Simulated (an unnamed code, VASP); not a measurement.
# Cross-check of ZnAg between VASP and the unnamed code, part 2 of 2

Wanted: the spread between two codes on one cell, functional and k mesh. The cell is taken from a series of runs on this material, whose earlier steps may have relaxed, scaled, displaced or heated it; both programs get it as it stands.

VASP 6.6.1 and the unnamed code.

So far: The starting structure; VASP: zone-centre phonons, PBEsol.

## 3. The unnamed code: zone-centre phonons, PBEsol

Level of this step: the unnamed code beside VASP: Kohn-Sham DFT, plane waves, PBEsol (unnamed code).

The unnamed code runs on its default PAW (the set named soft_2) files.

The same cell, functional, mesh and smearing now go to the unnamed code, which takes its cutoff from its data sets.

File input.yaml:

```yaml
crystal:
  lattice:
    - [3.1174236605, 0.0, 0.0]
    - [0.0, 3.1174236605, 0.0]
    - [0.0, 0.0, 3.1174236605]
  atoms:
    - { symbol: Zn, position: [0.5, 0.5, 0.5] }
    - { symbol: Ag, position: [0.0, 0.0, 0.0] }
kpoints:
  mp_grid: { grid: [16, 16, 16] }
hamiltonian:
  xc: pbesol
scf:
  occupations: { method: fermi_dirac, width: 0.1 }
output:
  eigenvalues: true
phonons:
  method: dfpt
  qpoints:
    - [0, 0, 0]
    - [0.0, 0.0625, 0.0]
    - [0.0, 0.1875, 0.0]
    - [0.0, 0.3125, 0.0]
    - [0.0, 0.4375, 0.0]
```

On the command line:

```console
dft run input.yaml --threads 4 --pin off --max-ram 8192MiB --backend cpu --events-out ev --progress --plain --runs-dir out
```

Numbers of over 12 decimals in the logs are rounded to 6 here.

What it wrote:

```text
Engine: dft, aarch64-unknown-linux-gnu
Pseudopotentials: kind: paw
Pseudopotential: Zn, paw, valence charge 12, recommended cutoff 420 eV (normal), Zn.paw
Pseudopotential: Ag, paw, valence charge 19, recommended cutoff 420 eV (normal), Ag.paw
Functional definition: PBEsol
  exchange = pbesol_x
  correlation = pbesol_c
Crystal: 2 atoms, lattice volume = 30.296 Å³
Basis set: ecut = 420 eV, 619 PW (Γ), exchange–correlation on 48×48×48 points (8 copies of the dense FFT grid, shifted against one another)
Bands: 20, of which v1, the nominal top of the filled ones, is band 16 counted from 1 (15 counted from 0)
Symmetry: 48 space group operations
k-points: 165 of 4096
Non-local potential: Zn, projectors of the file, l = 0: 2, l = 1: 2, l = 2: 3, l = 3: 1
Non-local potential: Ag, projectors of the file, l = 0: 3, l = 1: 2, l = 2: 2, l = 3: 1
PAW form: soft (Blöchl's): semilocal exchange-correlation on the pseudo side does not see the compensation charge
PAW frozen core: Zn, regenerated for the run's functional, and the local potential with it (the file was generated under x = pbe(κ = 0.804, μ = 0.219515), c = pbe(β = 0.066725))
PAW frozen core: Ag, regenerated for the run's functional, and the local potential with it (the file was generated under x = pbe(κ = 0.804, μ = 0.219515), c = pbe(β = 0.066725))
PAW one-centre angular grid: Zn, 590 points (default); XC on 64 Gauss nodes
PAW one-centre angular grid: Ag, 590 points (default); XC on 64 Gauss nodes
Initial density: superposition of atomic densities (neutral atoms: chi_scale 0, normalization atom), corrected by the library's trained network
Initial wavefunctions: pseudopotential atomic-orbital guess
Functional: x = pbesol(κ = 0.804, μ = 0.123457), c = pbesol(β = 0.046)
SCF iter   1: F=—  HF=-10803.295976 eV  |F-HF|=—  |Δ(HF+E_count)|=         —  Δρ=8.29e-3  dr2=1.76e-2  ethr=1.77e-3  ⟨swp⟩=5.1  Hψ=13862  notcnv=0
preconditioner: auto → none  [metal: Δε(μ)=0.063 eV  Ē_g=12.969 eV  σ=0.100 eV  W_gap=0.16  n_scr=6 (ndim 8)  ℏωp=32.4 eV  f_vac=0.000  D(μ)=0.53/eV (n_scr^D=0)  sad-step TF]
SCF iter   2: F=—  HF=-10803.291911 eV  |F-HF|=—  |Δ(HF+E_count)|=   4.06e-3  Δρ=1.84e-3  dr2=8.86e-4  ethr=5.67e-5  ⟨swp⟩=2.9  Hψ=7241  notcnv=0  defer=2
SCF iter   3: F=—  HF=-10803.291760 eV  |F-HF|=—  |Δ(HF+E_count)|=   1.51e-4  Δρ=1.66e-3  dr2=4.77e-4  ethr=2.86e-6  ⟨swp⟩=2.0  Hψ=5171  notcnv=0  defer=3
SCF iter   4: F=—  HF=-10803.291643 eV  |F-HF|=—  |Δ(HF+E_count)|=   1.18e-4  Δρ=3.81e-4  dr2=1.28e-5  ethr=1.54e-6  ⟨swp⟩=2.0  Hψ=5072  notcnv=0  defer=6
SCF iter   5: F=—  HF=-10803.291638 eV  |F-HF|=—  |Δ(HF+E_count)|=   4.42e-6  Δρ=1.45e-4  dr2=1.68e-6  ethr=4.13e-8  ⟨swp⟩=2.0  Hψ=5224  notcnv=0  defer=6
SCF iter   6: F=—  HF=-10803.291638 eV  |F-HF|=—  |Δ(HF+E_count)|=   2.52e-7  Δρ=2.70e-5  dr2=5.95e-8  ethr=5.42e-9  ⟨swp⟩=2.0  Hψ=5491  notcnv=0  defer=6
SCF iter   7: F=—  HF=-10803.291638 eV  |F-HF|=—  |Δ(HF+E_count)|=   2.85e-8  Δρ=2.69e-6  dr2=4.82e-10  ethr=1.92e-10  ⟨swp⟩=2.0  Hψ=5777  notcnv=0  defer=6
SCF iter   8: F=-10803.291638 eV  HF=-10803.291638 eV  |F-HF|=9.09e-12  |Δ(HF+E_count)|=  1.07e-10  Δρ=2.08e-7  dr2=8.29e-12  ethr=1.00e-12  ⟨swp⟩=4.7  Hψ=16271  notcnv=0
SCF 1 converged in 8 iterations: F = -10803.291638 eV  dr2 = 8.29e-12
  greatest PAW one-centre occupation: 1.001 electrons in one spin orbital (limit 2), on the Ag atom at site 1 (counted from 0), in its partial waves of l = 0
NSCF: frozen V_eff on 165 k-points
NSCF: frozen V_eff on 405 k-points
DFPT response loops at q = (0, 0, 0) (fractional): preconditioner auto → Kerker (q_TF=auto, 2.739 Å⁻¹) (partly filled bands, converged f_vac=0.000); β = 1.00, the filter's whole step (`scf.mixing.beta` (0.50) is not read by the response loops under this deck's `scf.mixing.preconditioner`; to damp them name `kerker` or `kerker_dos`, under which they read `scf.mixing.beta`, and type it under 1.00, their step now; both keys bind the ground state too); Broyden in place of MSR1
NSCF: frozen V_eff on 2592 k-points
DFPT response loops at q = (0, 0.0625, 0) (fractional): mixed as the last ones told, above
NSCF: frozen V_eff on 2592 k-points
DFPT response loops at q = (0, 0.1875, 0) (fractional): mixed as the last ones told, above
NSCF: frozen V_eff on 2592 k-points
DFPT response loops at q = (0, 0.3125, 0) (fractional): mixed as the last ones told, above
NSCF: frozen V_eff on 2592 k-points
DFPT response loops at q = (0, 0.4375, 0) (fractional): mixed as the last ones told, above
SCF converged after 8 iterations
Free energy (F): -10803.291638 eV
Harris-Foulkes:  -10803.291638 eV  (|F-HF|=9.09e-12)
Internal energy: -10803.274884 eV  (E = F + TS)
E sigma→0 (E₀):  -10803.283261 eV
Entropy (-TS):   -0.016754 eV (-8.377 meV/atom)
Fermi energy:    15.599374 eV
--- Per-component energies (eV) ---
  E_band       = -177.095609
  E_kinetic    = 658.913988
  E_local      = -3682.411757  (includes V_loc(G=0)·N_el)
  E_nonlocal   = 694.607008
  E_hartree    = 1621.553217
  E_xc         = -320.605309
  E_vxc        = -288.522769  (∫ρ·V_xc dr)
  E_paw        = -5622.698023  (= ΣΔE_a)
  E_vpaw       = -802.788632  (= ΣTr[D̂ρ^β])
  E_aug_tail   = -0.000099  (compensation charges beyond the density's cutoff)
  E_ewald      = -4153.754002
  E_core_change = 1.120094  (= ΣΔE_core)
  E_smearing   = -0.016754  (= −TS)
  E_closure    = -0.000000  (closes the sum)
  Σ components = -10803.291638   (vs F -10803.291638, Δ=0.00e0)
--- Band table (eV; the first three rows and the last of 165) ---
  k-point 0: bands = [... 12 lower, 11.2480, 11.2480, 11.2480, 20.9746, 20.9746, 20.9746, 26.3714, 26.8754]
  k-point 1: bands = [... 12 lower, 11.2100, 11.2100, 11.2422, 20.4209, 21.0892, 21.0892, 26.5303, 26.8662]
  k-point 2: bands = [... 12 lower, 11.1043, 11.1043, 11.2256, 19.2025, 21.4249, 21.4249, 26.6186, 26.8403]
  k-point 164: bands = [... 12 lower, 11.6555, 11.6555, 17.3987, 19.7335, 19.7335, 19.7335, 20.4594, 20.4594]
--- Phonons (Γ-DFPT): 2 representative perturbations + reference (Σ response iterations 7) ---
  ASR residual: 1.912e-4 → 0.000e0 eV/Å²; symmetrization residual: 7.055e-7 eV/Å²
  ASR residual per site (eV/Å²): 6.82e-5 1.91e-4
  Γ frequencies (cm⁻¹): 0.00 0.00 0.00 161.86 161.86 161.86
  non-analytic LO–TO correction: not included (Born effective charges unavailable; polar crystals: no LO–TO splitting at Γ)
--- Phonons (arbitrary-q DFPT): 5 explicit q-points ---
  q = [0, 0, 0] (of the zone-centre solve; hermiticity 3.60e-7, symmetrization 6.10e-12): -0.00 -0.00 0.00 161.86 161.86 161.86
  q = [0, 0.0625, 0] (4 solved perturbations in 4032 linear systems a pass and spin channel, the states on 1296 of 4096 k-point pairs; hermiticity 3.53e-7, symmetrization 2.91e-11): 17.69 17.69 23.86 161.30 161.30 162.45
  q = [0, 0.1875, 0] (4 solved perturbations in 4032 linear systems a pass and spin channel, the states on 1296 of 4096 k-point pairs; hermiticity 1.85e-6, symmetrization 1.39e-10): 49.85 49.85 67.36 155.29 155.29 164.03
  q = [0, 0.3125, 0] (4 solved perturbations in 4032 linear systems a pass and spin channel, the states on 1296 of 4096 k-point pairs; hermiticity 9.59e-7, symmetrization 7.17e-11): 75.00 75.00 101.45 144.97 144.97 160.69
  q = [0, 0.4375, 0] (4 solved perturbations in 4032 linear systems a pass and spin channel, the states on 1296 of 4096 k-point pairs; hermiticity 3.44e-7, symmetrization 4.83e-12): 91.87 91.87 123.54 133.42 133.42 155.72
  sum rule: each row above includes the acoustic sum rule's correction from the zone centre's row sums; it moved no ω² by more than (0.69 cm⁻¹)²
```

Run time: 4.4 min. Hardware: 4 threads of Arm Neoverse V1, shared host; peak memory 2.1 GiB.

Reading the cycles: dr2 is the Hartree energy of the density residual (eV), the measure of convergence; HF is the Harris–Foulkes estimate of the energy, which meets the free energy F at convergence.

## 4. Side by side

Known differences besides the potentials themselves: the data sets hold 31 valence electrons in the unnamed code (on its default PAW (the set named soft_2) files) and 23 in VASP; the cutoff is 420 eV in the unnamed code and 500 eV in VASP; the unnamed code makes its cores anew for this functional, VASP keeps those of its PBE data sets. Total energies have different zeros and are not compared.

The two programs side by side:

```
                  quantity  unnamed  VASP  difference
optical mode 1 to 3 (cm⁻¹)   161.9  161.6     +0.16 %
```

Modes are paired by rising frequency, not by their patterns, so a pair may set unlike modes beside each other; they are those without the splitting of longitudinal modes.

## 5. Results

- r.m.s. difference of the optical zone-centre modes, each program's sorted by frequency (zone-centre phonons, PBEsol): 0.26 cm⁻¹

What this shows: The r.m.s. difference of the optical zone-centre modes, each program's sorted by frequency is 0.26 cm⁻¹ (zone-centre phonons, PBEsol). The data sets hold unlike numbers of valence electrons (31 in the unnamed code and 23 in VASP), so part of the differences may come from the potentials. Such differences can come from data sets, numerical settings and the points named under the comparisons, not from the functional's error against experiment.

[Lines on the potential files, build, host, timing and source positions are cut from VASP's logs without a mark.]

[Logs are printed without paths, hosts, clocks, repeated set-up lines and the standing remarks that a program may print on its own settings, such as how far it seeks lower states.]

[Hosts, paths, dates, database ids (printed as entryN), source tags and the programs' standing remarks are cut or masked in the printed files.]

[VASP runs that did not converge can be left out without a line of their own.]
